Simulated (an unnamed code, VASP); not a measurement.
**Cu3N in two plane-wave programs**

One calculation is typed for both programs; each brings its own data sets. How far apart do they land? The cell is taken from a series of runs on this material, whose earlier steps may have relaxed, scaled, displaced or heated it; both programs get it as it stands.

Main program and level: unnamed code; plane waves, with VASP 6.6.1 beside it; HSE06.

## 1. The structure

It takes space group Pm-3m (No. 221, cubic). The conventional cell has a = 3.807 Å, b = 3.807 Å, c = 3.807 Å, α = 90.00°, β = 90.00°, γ = 90.00°. Cu has 2 N at 1.90 Å nearest. N has 6 Cu at 1.90 Å nearest. Farther neighbours and most contacts between anions are not listed.

As a file:

```cif
data_structure
_symmetry_space_group_name_H-M 'P 1'
_symmetry_Int_Tables_number 1
_cell_length_a 3.8070
_cell_length_b 3.8070
_cell_length_c 3.8070
_cell_angle_alpha 90.000
_cell_angle_beta 90.000
_cell_angle_gamma 90.000
_cell_volume 55.18
loop_
_atom_site_label
_atom_site_type_symbol
_atom_site_fract_x
_atom_site_fract_y
_atom_site_fract_z
_atom_site_occupancy
Cu1 Cu 0.50000 0.00000 0.00000 1
Cu2 Cu 0.00000 0.50000 0.00000 1
Cu3 Cu 0.00000 0.00000 0.50000 1
N4 N 0.00000 0.00000 0.00000 1
```

## 2. The unnamed code: single point, HSE06

The unnamed code runs on its default PAW (the set named soft_2) files.

A single point takes one fixed geometry, so differences don't come from the geometry; what else differs is listed under the comparison.

Input file input.yaml:

```yaml
crystal:
  lattice:
    - [3.807, 0.0, 0.0]
    - [0.0, 3.807, 0.0]
    - [0.0, 0.0, 3.807]
  atoms:
    - { symbol: Cu, position: [0.5, 0.0, 0.0] }
    - { symbol: Cu, position: [0.0, 0.5, 0.0] }
    - { symbol: Cu, position: [0.0, 0.0, 0.5] }
    - { symbol: "N", position: [0.0, 0.0, 0.0] }
hamiltonian:
  xc: hse06
kpoints:
  mp_grid: { grid: [6, 6, 6] }
scf:
  occupations: { method: fermi_dirac, width: 0.03 }
  convergence: { dr2_threshold: 1.0e-09 }
output:
  eigenstates: { nscf_kmesh: { grid: [12, 12, 12] } }
```

The run is started by

```
$ dft run input.yaml --threads 4 --pin off --max-ram 8192MiB --backend cpu --events-out ev --progress --plain --runs-dir out
```

Numbers of over 12 decimals in the logs are rounded to 6 here.

Output:

```text
Engine: dft, aarch64-unknown-linux-gnu
Pseudopotentials: kind: paw
Pseudopotential: Cu, paw, valence charge 19, recommended cutoff 420 eV (normal), Cu.paw
Pseudopotential: N, paw, valence charge 5, recommended cutoff 420 eV (normal), N.paw
Functional definition: HSE06
  parameter a = 0.25
  parameter omega = 0.11/bohr
  exchange = pbe_x - a*pbe_x_sr(omega) + a*exact_x_sr(omega)
  correlation = pbe_c
Crystal: 4 atoms, lattice volume = 55.176 Å³
Basis set: ecut = 420 eV, 1045 PW (Γ)
Bands: 38, of which v1, the nominal top of the filled ones, is band 31 counted from 1 (30 counted from 0)
Symmetry: 48 space group operations
Space group: Pm-3m (ITA 221), of the structure as read, at distance tolerance 3.8e-5 Å
k-points: 20 of 216
Non-local potential: Cu, projectors of the file, l = 0: 3, l = 1: 2, l = 2: 3, l = 3: 1
Non-local potential: N, projectors of the file, l = 0: 2, l = 1: 2, l = 2: 1
PAW form: soft (Blöchl's): semilocal exchange-correlation on the pseudo side does not see the compensation charge
PAW frozen core: Cu, regenerated for the run's functional, and the local potential with it (the file was generated under x = pbe(κ = 0.804, μ = 0.219515), c = pbe(β = 0.066725))
PAW frozen core: N, regenerated for the run's functional, and the local potential with it (the file was generated under x = pbe(κ = 0.804, μ = 0.219515), c = pbe(β = 0.066725))
PAW one-centre angular grid: Cu, 590 points (default); XC on 64 Gauss nodes
PAW one-centre angular grid: N, 110 points (default); XC on 64 Gauss nodes
Initial density: superposition of atomic densities (neutral atoms: chi_scale 0, normalization atom), corrected by the library's trained network
Initial wavefunctions: pseudopotential atomic-orbital guess
Functional: x = pbe(κ = 0.804, μ = 0.219515), c = pbe(β = 0.066725), warm-up for x = pbe(κ = 0.804, μ = 0.219515) + 0.25 (exact − pbe) at short range (hse, ω = 0.207870 Å⁻¹), c = pbe(β = 0.066725); HSE06 as pw.x's `hse` composes it (authors' and Libxc's form: `xc: wpbeh`)
SCF iter   1: F=—  HF=-20258.326070 eV  |F-HF|=—  |Δ(HF+E_count)|=         —  Δρ=3.07e-3  dr2=2.75e-3  ethr=1.77e-3  ⟨swp⟩=9.6  Hψ=3365  notcnv=0
preconditioner: auto → none  [insulator: Δε(μ)=0.177 eV  Ē_g=9.727 eV  σ=0.030 eV  W_gap=0.90  n_scr=18 (ndim 8)  ℏωp=30.8 eV  f_vac=0.120  D(μ)=0.09/eV (n_scr^D=0)]
SCF iter   2: F=—  HF=-20258.326858 eV  |F-HF|=—  |Δ(HF+E_count)|=   7.88e-4  Δρ=3.00e-3  dr2=2.66e-3  ethr=4.43e-6  ⟨swp⟩=4.4  Hψ=2235  notcnv=0  defer=5
SCF iter   3: F=—  HF=-20258.326365 eV  |F-HF|=—  |Δ(HF+E_count)|=   4.93e-4  Δρ=1.56e-3  dr2=7.75e-4  ethr=4.29e-6  ⟨swp⟩=4.1  Hψ=1882  notcnv=0  defer=1
SCF iter   4: F=—  HF=-20258.326302 eV  |F-HF|=—  |Δ(HF+E_count)|=   6.31e-5  Δρ=5.25e-4  dr2=1.02e-4  ethr=1.25e-6  ⟨swp⟩=2.6  Hψ=1408  notcnv=0  defer=1
iter 5 solved again at ethr=2.12e-9 eV; its pass at ethr=1.65e-7 eV (dr2=1.32e-6 eV) is discarded
SCF iter   5: F=—  HF=-20258.326302 eV  |F-HF|=—  |Δ(HF+E_count)|=  3.64e-11  Δρ=7.30e-5  dr2=1.28e-6  ethr=2.12e-9  ⟨swp⟩=3.8  Hψ=3373  notcnv=0
SCF iter   6: F=—  HF=-20258.326304 eV  |F-HF|=—  |Δ(HF+E_count)|=   2.26e-6  Δρ=5.13e-5  dr2=8.73e-7  ethr=2.06e-9  ⟨swp⟩=3.9  Hψ=1931  notcnv=0
SCF iter   7: F=—  HF=-20258.326304 eV  |F-HF|=—  |Δ(HF+E_count)|=   1.36e-7  Δρ=8.32e-6  dr2=2.09e-8  ethr=1.41e-9  ⟨swp⟩=3.0  Hψ=1750  notcnv=0
SCF iter   8: F=—  HF=-20258.326304 eV  |F-HF|=—  |Δ(HF+E_count)|=   3.58e-9  Δρ=2.38e-6  dr2=1.89e-9  ethr=3.37e-11  ⟨swp⟩=3.5  Hψ=1731  notcnv=0
SCF iter   9: F=-20258.326304 eV  HF=-20258.326304 eV  |F-HF|=3.64e-11  |Δ(HF+E_count)|=  2.91e-11  Δρ=4.89e-7  dr2=9.75e-11  ethr=3.05e-12  ⟨swp⟩=3.0  Hψ=1630  notcnv=0
SCF 1 converged in 9 iterations: F = -20258.326304 eV  dr2 = 9.75e-11
  greatest PAW one-centre occupation: 1.000 electrons in one spin orbital (limit 2), on the Cu atom at site 2 (counted from 0), in its partial waves of l = 0
Initial density: handed on by an earlier stage of this run
Initial wavefunctions: those handed on with the density
Functional: x = pbe(κ = 0.804, μ = 0.219515) + 0.25 (exact − pbe) at short range (hse, ω = 0.207870 Å⁻¹), c = pbe(β = 0.066725); HSE06 as pw.x's `hse` composes it (authors' and Libxc's form: `xc: wpbeh`)
Exchange kernel: α = 0.2500, screened, ω = 0.2079 Å⁻¹, Wigner–Seitz truncation, v(0) = 1046.6164 eV·Å³, q-mesh 6×6×6, nearest image of the exchange supercell L = 22.84 Å, pair-density grid 20×20×20, without the augmentation charges, whose exchange is taken in its separable form by FFT convolution over the k-point mesh (sized by the pseudopotential files, 25×25×25 at the most), smooth part of the exact exchange by density-matrix convolution
Frozen-core exchange: fock
[...]
preconditioner: auto → none  [insulator: Δε(μ)=1.368 eV  Ē_g=12.335 eV  σ=0.030 eV  W_gap=1.00  n_scr=18 (ndim 8)  ℏωp=30.8 eV  f_vac=0.123  D(μ)=0.00/eV (n_scr^D=0)]
[...]
SCF iter   5: F=—  HF=-20255.577120 eV  |F-HF|=—  |Δ(HF+E_count)|=   3.23e-2  Δρ=4.17e-3  dr2=7.21e-3  ethr=6.67e-6  ⟨swp⟩=3.6  Hψ=1997  notcnv=0
SCF iter   6: F=—  HF=-20255.575566 eV  |F-HF|=—  |Δ(HF+E_count)|=   1.55e-3  Δρ=4.85e-4  dr2=1.48e-4  ethr=6.67e-6  ⟨swp⟩=3.0  Hψ=1833  notcnv=0
SCF iter   7: F=—  HF=-20255.576083 eV  |F-HF|=—  |Δ(HF+E_count)|=   5.17e-4  Δρ=6.10e-4  dr2=1.49e-4  ethr=1.38e-7  ⟨swp⟩=4.0  Hψ=2071  notcnv=0
SCF iter   8: F=-20255.576049 eV  HF=-20255.576051 eV  |F-HF|=1.38e-6  |Δ(HF+E_count)|=   3.26e-5  Δρ=7.65e-5  dr2=5.93e-6  ethr=1.38e-7  ⟨swp⟩=3.0  Hψ=1624  notcnv=0
SCF 2 stopped early in 8 iterations: F = -20255.576049 eV  dr2 = 5.93e-6
hybrid outer 1: dexx = +3.644e-2 eV, tail = 2.73e-4 eV
Exchange kernel: α = 0.2500, screened, ω = 0.2079 Å⁻¹, Wigner–Seitz truncation, v(0) = 1046.6164 eV·Å³, q-mesh 6×6×6, nearest image of the exchange supercell L = 22.84 Å, pair-density grid 20×20×20, without the augmentation charges, whose exchange is taken in its separable form by FFT convolution over the k-point mesh (sized by the pseudopotential files, 25×25×25 at the most), smooth part of the exact exchange by density-matrix convolution
Frozen-core exchange: fock
SCF iter   1: F=—  HF=-20255.576691 eV  |F-HF|=—  |Δ(HF+E_count)|=         —  Δρ=9.65e-5  dr2=5.59e-6  ethr=2.20e-6  ⟨swp⟩=3.1  Hψ=1638  notcnv=0
preconditioner: auto → none  [insulator: Δε(μ)=0.933 eV  Ē_g=11.899 eV  σ=0.030 eV  W_gap=1.00  n_scr=18 (ndim 8)  ℏωp=30.8 eV  f_vac=0.143  D(μ)=0.00/eV (n_scr^D=0)]
iter 2 solved again at ethr=3.91e-10 eV; its pass at ethr=8.14e-9 eV (dr2=2.42e-7 eV) is discarded
SCF iter   2: F=—  HF=-20255.576693 eV  |F-HF|=—  |Δ(HF+E_count)|=   1.71e-6  Δρ=3.87e-5  dr2=6.47e-7  ethr=3.91e-10  ⟨swp⟩=2.5  Hψ=3786  notcnv=0  defer=2
SCF iter   3: F=—  HF=-20255.576695 eV  |F-HF|=—  |Δ(HF+E_count)|=   2.18e-6  Δρ=9.58e-6  dr2=3.74e-8  ethr=3.90e-10  ⟨swp⟩=4.1  Hψ=2061  notcnv=0
SCF iter   4: F=—  HF=-20255.576695 eV  |F-HF|=—  |Δ(HF+E_count)|=   2.03e-9  Δρ=2.62e-6  dr2=2.01e-9  ethr=4.78e-11  ⟨swp⟩=3.8  Hψ=1886  notcnv=0  defer=1
SCF iter   5: F=-20255.576695 eV  HF=-20255.576695 eV  |F-HF|=1.24e-10  |Δ(HF+E_count)|=   3.07e-9  Δρ=1.17e-6  dr2=3.23e-10  ethr=2.95e-12  ⟨swp⟩=3.2  Hψ=1872  notcnv=0
SCF 3 converged in 5 iterations: F = -20255.576695 eV  dr2 = 3.23e-10
hybrid outer 2: dexx = +2.953e-6 eV, tail = 1.60e-7 eV, Δε = 7.48e-3 eV (about 2.94e-4 eV left of the loop's levels)
NSCF: frozen V_eff on 84 k-points
hybrid SCF converged: 2 outer / 13 inner (+9 warm-up), last move |dexx| = 2.95e-6 eV, tail = 1.60e-7 eV
Stability not checked: this state was not tested for a lower state beside it, because the functional holds exact exchange (a hybrid, or Hartree-Fock), whose exchange loop this test does not read (fock_operator; see scf.lower_state_search)
Free energy (F): -20255.576695 eV
Frozen-core exchange: fock
Harris-Foulkes:  -20255.576695 eV  (|F-HF|=1.24e-10)
Internal energy: -20255.576695 eV  (E = F + TS)
E sigma→0 (E₀):  -20255.576695 eV
Fermi energy:    10.877447 eV
--- Per-component energies (eV) ---
  E_band       = -1561.613670
  E_kinetic    = 1030.973677
  E_local      = -15500.185104  (includes V_loc(G=0)·N_el)
  E_nonlocal   = 1254.093315
  E_hartree    = 6864.397192
  E_xc         = -260.333692
  E_vxc        = -331.773691  (∫ρ·V_xc dr)
  E_exx        = -340.590434  (= α·E_x^exact, valence–valence)
  E_paw        = -4868.173032  (= ΣΔE_a)
  E_vpaw       = -1062.340374  (= ΣTr[D̂ρ^β])
  E_aug_tail   = 0.000985  (compensation charges beyond the density's cutoff)
  E_ewald      = -8435.061658
  E_core_change = -0.697944  (= ΣΔE_core)
  E_smearing   = -0.000000  (= −TS)
  E_closure    = -0.000000  (closes the sum)
  Σ components = -20255.576695   (vs F -20255.576695, Δ=0.00e0)
--- Band table (eV; the first three rows and the last of 20) ---
  k-point 0: bands = [... 27 lower, 7.7199, 7.7199, 7.7199, 7.8315, 12.7121, 17.3317, 17.3317, 18.5431, ... 3 higher]
  k-point 1: bands = [... 27 lower, 7.7596, 7.9112, 7.9112, 7.9358, 13.0318, 16.1777, 17.5128, 18.6615, ... 3 higher]
  k-point 2: bands = [... 27 lower, 7.7202, 7.7833, 8.3369, 8.3369, 13.4334, 15.2313, 18.1007, 18.9097, ... 3 higher]
  k-point 19: bands = [... 27 lower, 7.7315, 10.4113, 10.4113, 10.4113, 12.2142, 12.2142, 12.2142, 17.5295, ... 3 higher]
```

Run time: 12 min. Hardware: 4 threads of Arm Neoverse V1, shared host; peak memory 2.2 GiB.

In the SCF lines HF is the Harris–Foulkes energy and dr2 the Hartree energy of the density residual, in eV; the loop may stop once dr2 is under the threshold and the program's other checks hold. Hψ counts applications of the Hamiltonian.

## 3. VASP: single point, HSE06

The same cell, functional, mesh and smearing now go to VASP, with its own data sets.

Lines of VASP's logs that name or quote its potential files are left out.

The run reads the wave functions of an earlier VASP run, which isn't shown here.

Input file INCAR:

```
SYSTEM = Cu3N
PREC = Accurate
ENCUT = 520
EDIFF = 1E-06
NELM = 100
ISMEAR = -1
SIGMA = 0.03
LREAL = .FALSE.
ALGO = Normal
LHFCALC = .TRUE.
AEXX = 0.25
GGA = PE
HFSCREEN = 0.208
LASPH = .TRUE.
NBANDS = 25
PRECFOCK = Fast
LORBIT = 11
LWAVE = .FALSE.
LCHARG = .FALSE.
KPAR = 16
ISIF = 2
```

Input file POSCAR:

```
Cu3N
1.0
    3.8070000000      0.0000000000      0.0000000000
    0.0000000000      3.8070000000      0.0000000000
    0.0000000000      0.0000000000      3.8070000000
Cu N
3 1
Direct
    0.5000000000      0.0000000000      0.0000000000
    0.0000000000      0.5000000000      0.0000000000
    0.0000000000      0.0000000000      0.5000000000
    0.0000000000      0.0000000000      0.0000000000
```

Input file KPOINTS:

```
Automatic mesh
0
Gamma
6 6 6
0 0 0
```

PAW data sets: Cu and N (PBE family, release 64).

The run is started by

```
$ mpirun -np 16 vasp_std
```

Output:

```text
[banner, memory and clock lines left out]
running   16 mpi-ranks, on    1 nodes
 distrk:  each k-point on    1 cores,   16 groups
 distr:  one band on    1 cores,    1 groups

 POSCAR found type information on POSCAR CuN
 POSCAR found :  2 types and       4 ions
|                                                                             |
|           W    W    AA    RRRRR   N    N  II  N    N   GGGG   !!!           |
|           W    W   A  A   R    R  NN   N  II  NN   N  G    G  !!!           |
|           W    W  A    A  R    R  N N  N  II  N N  N  G       !!!           |
|           W WW W  AAAAAA  RRRRR   N  N N  II  N  N N  G  GGG   !            |
|           WW  WW  A    A  R   R   N   NN  II  N   NN  G    G                |
|           W    W  A    A  R    R  N    N  II  N    N   GGGG   !!!           |
|                                                                             |
|     For optimal performance we recommend to set                             |
|       NCORE = 2 up to number-of-cores-per-socket                            |
|     NCORE specifies how many cores store one orbital (NPAR=cpu/NCORE).      |
|     This setting can greatly improve the performance of VASP for DFT.       |
|     The default, NCORE=1 might be grossly inefficient on modern             |
|     multi-core architectures or massively parallel machines. Do your        |
|     Unfortunately you need to use the default for GW and RPA                |
|     calculations (for HF NCORE is supported but not extensively tested      |
|     yet).                                                                   |
|                                                                             |

 LDA part: xc-table for (Slater+PW92), standard interpolation
 found WAVECAR, reading the header
 POSCAR, INCAR and KPOINTS ok, starting setup
 FFT: planning ... GRIDC
 FFT: planning ... GRID_SOFT
 FFT: planning ... GRID
 reading WAVECAR
 the WAVECAR file was read successfully
 initial charge from wavefunction
 entering main loop
       N       E                     dE             d eps       ncg     rms          rms(c)
DAV:   1    -0.206981792295E+02   -0.20698E+02   -0.17375E+00  1419   0.376E+01    0.342E+00
DAV:   2    -0.204354379354E+02    0.26274E+00   -0.15846E+00  1180   0.316E+01    0.582E-01
DAV:   3    -0.204689757112E+02   -0.33538E-01   -0.60635E-02  1499   0.377E+00    0.469E-01
DAV:   4    -0.204649637237E+02    0.40120E-02   -0.31170E-02  1148   0.451E+00    0.230E-01
DAV:   5    -0.204649126009E+02    0.51123E-04   -0.23049E-03  1508   0.994E-01    0.124E-01
DAV:   6    -0.204648020405E+02    0.11056E-03   -0.50720E-04  1534   0.450E-01    0.663E-02
DAV:   7    -0.204647600000E+02    0.42041E-04   -0.15138E-04  1341   0.268E-01    0.369E-02
DAV:   8    -0.204647465841E+02    0.13416E-04   -0.15734E-05  1377   0.690E-02    0.229E-02
DAV:   9    -0.204647422321E+02    0.43520E-05   -0.39629E-06  1042   0.274E-02    0.139E-02
DAV:  10    -0.204647409628E+02    0.12692E-05   -0.13352E-06   628   0.150E-02    0.846E-03
DAV:  11    -0.204647403519E+02    0.61094E-06   -0.61951E-07   563   0.102E-02
   1 F= -.20464740E+02 E0= -.20464740E+02  d E =-.404488E-08
```

(Part 1 of 2 ends here.)

[Lines on the potential files, build, host, timing and source positions are cut from VASP's logs without a mark.]

[Logs are printed without paths, hosts, clocks, repeated set-up lines and the standing remarks that a program may print on its own settings, such as how far it seeks lower states.]

[Hosts, paths, dates, database ids (printed as entryN), source tags and the programs' standing remarks are cut or masked in the printed files.]

[VASP runs that did not converge can be left out without a line of their own.]
